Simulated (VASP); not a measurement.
# TlSbO2 (R-3m) in VASP: a series of runs

The runs below take TlSbO2 through single point, relaxation of cell and atoms, with RPBE.

Program: VASP 6.6.1. These are calculated values, not measurements. Logs are shortened: lines on timing, memory, paths and dates and some standing lists are left out, and cuts for length are marked.

**1. The cell of the first run**

It takes space group R-3m (No. 166, trigonal). The conventional cell has a = 3.582 Å, b = 3.582 Å, c = 20.105 Å, α = 90.00°, β = 90.00°, γ = 120.00°. Within 4.0 Å of Tl (site symmetry -3m) lie 6 O at 2.99 Å and 6 Tl at 3.58 Å and 6 Sb at 3.94 Å. Sb (site symmetry -3m) has 6 O at 2.39 Å within 3.2 Å. O (site symmetry 3m) has 3 Sb at 2.39 Å and 3 Tl at 2.99 Å and 3 O at 3.16 Å within 3.2 Å.

**2. Single point, RPBE**

INCAR

```
PREC = Accurate
ENCUT = 520
EDIFF = 1E-7
ISMEAR = -1
SIGMA = 0.05
LREAL = F
LASPH = T
NELM = 80
ALGO = Normal
ISIF = 2
LWAVE = F
LCHARG = T
GGA = RP
LELF = T
LVHAR = T
NBANDS = 23
```

KPOINTS

```
regular mesh
0
Gamma
  8 8 8
```

POSCAR

```
TlSbO2
1.0
    1.7912466992      1.0341767640      6.7015508643
   -1.7912466992      1.0341767640      6.7015508643
    0.0000000000     -2.0683535280      6.7015508643
Tl Sb O
1 1 2
Direct
    0.5000000000      0.5000000000      0.5000000000
    0.0000000000      0.0000000000      0.0000000000
    0.7259715690      0.7259715690      0.7259715690
    0.2740284310      0.2740284310      0.2740284310
```

Potentials or basis: VASP PAW PBE potentials, release 64 (Tl_d, Sb, O).

On the command line:

```console
> cat potpaw_PBE.64/Tl_d/POTCAR potpaw_PBE.64/Sb/POTCAR potpaw_PBE.64/O/POTCAR > POTCAR
> mpirun -np 1 vasp_std > vasp.out
```

OUTCAR:

```text
PREC = Accurate
   ENCUT = 520
   EDIFF = 1E-7
   ISMEAR = -1
   LREAL = F
   LASPH = T
   NELM = 80
   ISIF = 2
   GGA = RP

 ion  position               nearest neighbor table
   1  0.500  0.500  0.500-   4 2.99   4 2.99   3 2.99   3 2.99   4 2.99   3 2.99   2 3.94   2 3.94
                             2 3.94   2 3.94   2 3.94   2 3.94
   2  0.000  0.000  0.000-   3 2.39   3 2.39   4 2.39   4 2.39   3 2.39   4 2.39   1 3.94   1 3.94
                             1 3.94   1 3.94   1 3.94   1 3.94
   3  0.726  0.726  0.726-   2 2.39   2 2.39   2 2.39   1 2.99   1 2.99   1 2.99
   4  0.274  0.274  0.274-   2 2.39   2 2.39   2 2.39   1 2.99   1 2.99   1 2.99

  LATTYP: Found a trigonal (rhomboedric) cell.
 ALAT       =     7.0134777610
 COS(alpha) =     0.8695410276

  Lattice vectors:

 A1 = (   1.7912466992,   1.0341767640,   6.7015508643)
 A2 = (  -1.7912466992,   1.0341767640,   6.7015508643)
 A3 = (   0.0000000000,  -2.0683535280,   6.7015508643)

Analysis of symmetry for initial positions (statically):
=====================================================================
 Subroutine PRICEL returns:
 Original cell was already a primitive cell.

 Routine SETGRP: Setting up the symmetry group for a
 trigonal (rhombohedral) supercell.

 Subroutine GETGRP returns: Found 12 space group operations
 (whereof 12 operations were pure point group operations)
 out of a pool of 12 trial point group operations.

The static configuration has the point symmetry D_3d.

Analysis of symmetry for dynamics (positions and initial velocities):
=====================================================================
 Subroutine PRICEL returns:
 Original cell was already a primitive cell.

 Routine SETGRP: Setting up the symmetry group for a
 trigonal (rhombohedral) supercell.

 Subroutine GETGRP returns: Found 12 space group operations
 (whereof 12 operations were pure point group operations)
 out of a pool of 12 trial point group operations.

The dynamic configuration has the point symmetry D_3d.

 Subroutine INISYM returns: Found 12 space group operations
 (whereof 12 operations are pure point group operations),
 and found     1 'primitive' translations

----------------------------------------------------------------------------------------

                                     Primitive cell

  volume of cell :      74.4864

  direct lattice vectors                    reciprocal lattice vectors
     1.791246699  1.034176764  6.701550864     0.279135197  0.161158781  0.049739730
    -1.791246699  1.034176764  6.701550864    -0.279135197  0.161158781  0.049739730
     0.000000000 -2.068353528  6.701550864     0.000000000 -0.322317562  0.049739730

  length of vectors
     7.013477761  7.013477761  7.013477761     0.326132874  0.326132874  0.326132874

  position of ions in fractional coordinates (direct lattice)
     0.500000000  0.500000000  0.500000000
     0.000000000  0.000000000  0.000000000
     0.725971569  0.725971569  0.725971569
     0.274028431  0.274028431  0.274028431

  ion indices of the primitive-cell ions
   primitive index   ion index
                 1           1
                 2           2
                 3           3
                 4           4

----------------------------------------------------------------------------------------

 KPOINTS: regular mesh

Automatic generation of k-mesh.
 Grid dimensions read from file:
 generate k-points for:    8    8    8

 Generating k-lattice:

  Cartesian coordinates                     Fractional coordinates (reciprocal lattice)
     0.034891900  0.020144848  0.006217466     0.125000000 -0.000000000  0.000000000
    -0.034891900  0.020144848  0.006217466    -0.000000000  0.125000000  0.000000000
     0.000000000 -0.040289695  0.006217466     0.000000000  0.000000000  0.125000000

  Length of vectors
     0.040766609  0.040766609  0.040766609

  Shift w.r.t. Gamma in fractional coordinates (k-lattice)
     0.000000000  0.000000000  0.000000000

 Subroutine IBZKPT returns following result:
 ===========================================

 Found     65 irreducible k-points:

 Following reciprocal coordinates:
            Coordinates               Weight
  0.000000  0.000000  0.000000      1.000000
  0.125000 -0.000000  0.000000      6.000000
  0.250000 -0.000000  0.000000      6.000000
  0.375000  0.000000  0.000000      6.000000
  0.500000 -0.000000  0.000000      3.000000
  0.125000  0.125000  0.000000      6.000000
[... 16 lines left out ...]
  0.250000  0.125000  0.125000      6.000000
  0.375000  0.125000  0.125000      6.000000
 [... further k-points ...]
   k-points           NKPTS =     65   k-points in BZ     NKDIM =     65   number of bands    NBANDS=     23
   number of dos      NEDOS =    301   number of ions     NIONS =      4
   total plane-waves  NPLWV = 157464
   dimension x,y,z NGX =    54 NGY =   54 NGZ =   54
   dimension x,y,z NGXF=   108 NGYF=  108 NGZF=  108
   ions per type =               1   1   2
   NGX,Y,Z   is equivalent  to a cutoff of  12.80, 12.80, 12.80 a.u.
   NGXF,Y,Z  is equivalent  to a cutoff of  25.60, 25.60, 25.60 a.u.
 SYSTEM =  unknown system
   PREC   = accura    normal or accurate (medium, high low for compatibility)
   ISTART =      0    job   : 0-new  1-cont  2-samecut
   ICHARG =      2    charge: 1-file 2-atom 10-const
   ISPIN  =      1    spin polarized calculation?
   LNONCOLLINEAR =      F non collinear calculations
   LSORBIT =      F    spin-orbit coupling
   LASPH  =      T    aspherical Exc in radial PAW
   ENCUT  =  520.0 eV  38.22 Ry    6.18 a.u.  13.04 13.04 13.04*2*pi/ulx,y,z
   NELM   =     80;   NELMIN=  2; NELMDL= -5     # of ELM steps
   EDIFF  = 0.1E-06   stopping-criterion for ELM
   LREAL  =      F    real-space projection
   EDIFFG = 0.1E-05   stopping-criterion for IOM
   NSW    =      0    number of steps for IOM
   IBRION =     -1    ionic relax: 0-MD 1-quasi-New 2-CG
   NFREE  =      0    steps in history (QN), initial steepest desc. (CG)
   ISIF   =      2    stress and relaxation
   ISYM   =      2    0-nonsym 1-usesym 2-fastsym
   POTIM  = 0.5000    time-step for ionic-motion
   TEBEG  =    0.0;   TEEND  =   0.0 temperature during run
   PSTRESS=    0.0 pullay stress
   NELECT =      30.0000    total number of electrons
   NUPDOWN=      -1.0000    fix difference up-down
   EMIN   =  10.00;   EMAX   =-10.00  energy-range for DOS
   EFERMI =   0.00;   METHOD = LEGACY
   ISMEAR =    -1;   SIGMA  =   0.05  broadening in eV -4-tet -1-fermi 0-gaus
   EFERMI_NEDOS =   21; number of points for ismear=-14 and -15
   IALGO  =     38    algorithm
   IMIX   =      4    mixing-type and parameters
     AMIX     =   0.40;   BMIX     =  1.00
     AMIX_MAG =   1.60;   BMIX_MAG =  1.00
  volume/ion in A,a.u.               =      18.62       125.66
  Fermi-wavevector in a.u.,A,eV,Ry     =   1.208991  2.284661 19.887075  1.461659
  Thomas-Fermi vector in A             =   2.344582
   LORBIT       =      0    0 simple, 1 ext, 2 COOP (PROOUT), +10 PAW based schemes
   GGA     = RP    functional components
   LHFCALC =     F    Hartree Fock is set to
   AEXX    =    0.0000 exact exchange contribution
   IVDW    =     0    specifies the selected vdW correction
   LEPSILON=     F    determine dielectric tensor
   LRPA    =     F    only Hartree local field effects (RPA)
 non-spin polarized calculation
  energy-cutoff  :      520.00
  volume of cell :       74.49
 maximum number of plane-waves:      2035
 NGX is ok and might be reduce to    54
   NGX = 27   NGY = 27   NGZ = 27

 number of electron      29.9999999 magnetization

 Free energy of the ion-electron system (eV)
  ---------------------------------------------------
  ext. energy  EPLUGINS =         0.00000000
  ---------------------------------------------------
  free energy    TOTEN  =       -17.95957928 eV

  energy without entropy =      -17.95295349  energy(sigma->0) =      -17.95626638

 E-fermi :   6.0756     XC(G=0):  -9.8805

 val. band max:        6.0238744978   @ k =   0.0000   0.0000   0.0000
 cond. band min:       6.0846047779   @ k =   0.5000   0.5000   0.0000
 fundamental gap:      0.0607302801
 Fermi energy:         6.0755890448

 k-point     1 :       0.0000    0.0000    0.0000
  band No.  band energies     occupation
      1     -12.4058      2.00000
      2     -11.4428      2.00000
      3      -5.4013      2.00000
      4      -5.4013      2.00000
      5      -5.3962      2.00000
      6      -5.1024      2.00000
[... 15 lines left out ...]
     22      16.0122      0.00000
     23      16.7768      0.00000

 k-point     2 :       0.1250   -0.0000    0.0000
  band No.  band energies     occupation
      1     -12.3139      2.00000
      2     -11.4139      2.00000
      3      -5.4229      2.00000
      4      -5.3542      2.00000
      5      -5.3461      2.00000
      6      -5.1276      2.00000
[... 15 lines left out ...]
     22      15.1846      0.00000
     23      16.0318      0.00000

 k-point     3 :       0.2500   -0.0000    0.0000
  band No.  band energies     occupation
      1     -12.0707      2.00000
      2     -11.3519      2.00000
      3      -5.4768      2.00000
      4      -5.2386      2.00000
      5      -5.2375      2.00000
      6      -5.1876      2.00000
[... 15 lines left out ...]
     22      14.1044      0.00000
     23      16.2108      0.00000
[... 495 lines left out ...]
 k-point    23 :       0.2500    0.1250    0.1250
  band No.  band energies     occupation
      1     -12.3092      2.00000
      2     -11.4203      2.00000
      3      -5.4237      2.00000
      4      -5.3542      2.00000
      5      -5.3458      2.00000
      6      -5.1290      2.00000
[... 15 lines left out ...]
     22      15.0541      0.00000
     23      16.3503      0.00000

 k-point    24 :       0.3750    0.1250    0.1250
  band No.  band energies     occupation
      1     -12.0674      2.00000
      2     -11.3555      2.00000
      3      -5.4788      2.00000
      4      -5.2386      2.00000
      5      -5.2372      2.00000
      6      -5.1918      2.00000
[... 15 lines left out ...]
     22      13.8585      0.00000
     23      16.8894      0.00000

 [... further k-points ...]

------------------------ aborting loop because EDIFF is reached ----------------------------------------

  FORCE on cell =-STRESS in cart. coord.  units (eV):
  Direction    XX          YY          ZZ          XY          YZ          ZX
  --------------------------------------------------------------------------------------
  -------------------------------------------------------------------------------------
  Total       -0.2871075     -0.2871075     -0.1810316      0.0000000      0.0000000      0.0000000
  in kB       -6.1755891     -6.1755891     -3.8939314      0.0000000      0.0000000      0.0000000
  external PRESSURE =      -5.4150365 kB  Pullay stress =       0.0000000 kB

 VOLUME and BASIS-vectors are now :
 -----------------------------------------------------------------------------
  energy-cutoff  :      520.00
  volume of cell :       74.49
      direct lattice vectors                 reciprocal lattice vectors
     1.791246699  1.034176764  6.701550864     0.279135197  0.161158781  0.049739730
    -1.791246699  1.034176764  6.701550864    -0.279135197  0.161158781  0.049739730
     0.000000000 -2.068353528  6.701550864     0.000000000 -0.322317562  0.049739730

 POSITION                                       TOTAL-FORCE (eV/Angst)
 -----------------------------------------------------------------------------------
      0.00000      0.00000     10.05233        -0.000000     -0.000000     -0.000000
      0.00000      0.00000      0.00000         0.000000     -0.000000     -0.000000
      0.00000      0.00000     14.59541         0.000000     -0.000000     -0.050342
      0.00000      0.00000      5.50925         0.000000      0.000000      0.050342
 -----------------------------------------------------------------------------------
    total drift:                               -0.000000     -0.000000     -0.000000

  FREE ENERGIE OF THE ION-ELECTRON SYSTEM (eV)
  ---------------------------------------------------
  free  energy   TOTEN  =       -17.9595792835 eV

  energy  without entropy=      -17.9529534861  energy(sigma->0) =      -17.95626638
```

It took 5.2 min on 1 thread of Intel Xeon 6975P-C (Granite Rapids), shared host; peak memory 0.43 GiB.

What came out:

| Quantity | Value |
| --- | --- |
| Free energy | -17.9596 eV |
| Pressure | -0.5 GPa |
| Largest force | 0.050 eV/Å |
| Band gap on the k mesh | zero (bands 15 and 16 overlap by 0.03 eV) |

Forces on the atoms (eV/Å):
```
Tl   0.000  0.000  0.000
Sb   0.000  0.000  0.000
O    0.000  0.000 -0.050
O    0.000  0.000  0.050
```

Stress tensor (GPa, compression positive):
```
-0.62  0.00  0.00
 0.00 -0.62  0.00
 0.00  0.00 -0.39
```

Caveat: the PAW data sets were made with another functional, which shifts forces and pressure a little; spin-orbit coupling is left out, which moves the levels of the heavy elements.

**3. Relaxation of cell and atoms, RPBE**

This run uses another cell than the first one, of 16.00 Å³/atom.

INCAR

```
PREC = Accurate
ENCUT = 600
EDIFF = 1E-6
ISMEAR = -1
SIGMA = 0.05
LREAL = False
LASPH = True
NELM = 80
ALGO = Normal
ISIF = 3
LWAVE = False
LCHARG = False
GGA = RP
IBRION = 2
NSW = 70
EDIFFG = -0.02
```

KPOINTS

```
Automatic mesh
0
Gamma
  8 8 8
```

POSCAR

```
TlSbO2
1.0
    1.7326155800      1.0003260700      6.1557577200
   -1.7326155800      1.0003260700      6.1557577200
    0.0000000000     -2.0006521400      6.1557577200
Tl Sb O
1 1 2
Direct
    0.5000000000      0.5000000000      0.5000000000
    0.0000000000      0.0000000000      0.0000000000
    0.7376000000      0.7376000000      0.7376000000
    0.2624000000      0.2624000000      0.2624000000
```

Potentials or basis: VASP PAW PBE potentials, release 64 (Tl_d, Sb, O).

On the command line:

```console
> cat potpaw_PBE.64/Tl_d/POTCAR potpaw_PBE.64/Sb/POTCAR potpaw_PBE.64/O/POTCAR > POTCAR
> mpirun -np 1 vasp_std > vasp.out
```

It took 24 min on 1 thread of Intel Xeon 6975P-C (Granite Rapids), shared host; peak memory 0.47 GiB.

It converged, with:

```yaml
Free_energy: -17.9541 eV
Relaxed_volume: 18.51 Å³/atom
Relaxed_cell: a = 7.031 Å, b = 7.031 Å, c = 7.031 Å, α = 29.38°, β = 29.38°, γ = 29.38°
Space_group_after_relaxing_to_0.1_Å: R-3m (No. 166)
Energy_gained_by_relaxing: 128.8 meV/atom
Ionic_steps: 10
Pressure_after_relaxing: 0.1 GPa
Largest_force_after_relaxing: 0.011 eV/Å
Band_gap_on_the_k_mesh: zero (bands 15 and 16 overlap by 0.07 eV)
```

Forces on the atoms (eV/Å):
```
Tl   0.000  0.000  0.000
Sb   0.000  0.000  0.000
O    0.000  0.000  0.011
O    0.000  0.000 -0.011
```

Step by step:
| step | energy change (eV) | largest force (eV/Å) | pressure (GPa) | volume (Å³) |
| --- | --- | --- | --- | --- |
| 1 | 0.0000 | 1.1281 | 10.79 | 64.01 |
| 2 | -0.3177 | 1.0501 | -2.95 | 74.53 |
| 3 | -0.3233 | 1.0573 | -1.66 | 73.06 |
| 4 | -0.4287 | 0.6704 | -0.84 | 72.95 |
| 5 | -0.5039 | 0.0743 | 0.73 | 72.76 |
| 6 | -0.5054 | 0.0162 | 1.01 | 72.73 |
| 7 | -0.5121 | 0.0023 | -0.39 | 74.34 |
| 8 | -0.5121 | 0.0013 | -0.34 | 74.28 |
| 9 | -0.5145 | 0.0083 | -0.13 | 74.17 |
| 10 | -0.5151 | 0.0105 | 0.08 | 74.05 |

Final structure:
```cif
data_structure
_symmetry_space_group_name_H-M 'P 1'
_symmetry_Int_Tables_number 1
_cell_length_a 7.0313
_cell_length_b 7.0313
_cell_length_c 7.0313
_cell_angle_alpha 29.381
_cell_angle_beta 29.381
_cell_angle_gamma 29.381
_cell_volume 74.05
loop_
_atom_site_label
_atom_site_type_symbol
_atom_site_fract_x
_atom_site_fract_y
_atom_site_fract_z
_atom_site_occupancy
Tl1 Tl 0.50000 0.50000 0.50000 1
Sb1 Sb 0.00000 0.00000 0.00000 1
O1 O 0.72536 0.72536 0.72536 1
O2 O 0.27464 0.27464 0.27464 1
```

Levels at points of the mesh, in eV from the Fermi level:
```csv
k point,band 11,band 12,band 13,band 14,band 15,band 16,band 17,band 18,band 19
"(0.00, 0.00, 0.00)",-3.01,-3.01,-2.76,-2.76,-0.64,-0.05,4.37,4.37,5.31
"(0.50, 0.00, 0.00)",-4.26,-3.26,-2.68,-2.58,-0.89,0.60,2.15,4.58,4.77
"(0.50, 0.50, 0.00)",-4.34,-3.71,-2.57,-2.40,-0.60,-0.01,2.82,4.48,5.12
"(0.50, 0.50, 0.50)",-2.98,-2.80,-2.80,-2.44,-1.57,0.91,3.92,4.50,4.50
```

Caveat: the volume moved by over 15 % at a fixed basis, so the end points are rough; the PAW data sets were made with another functional, which shifts forces and pressure a little; spin-orbit coupling is left out, which moves the levels of the heavy elements.

The gap in the log of VASP goes by the Fermi energy; the results here count the filled bands.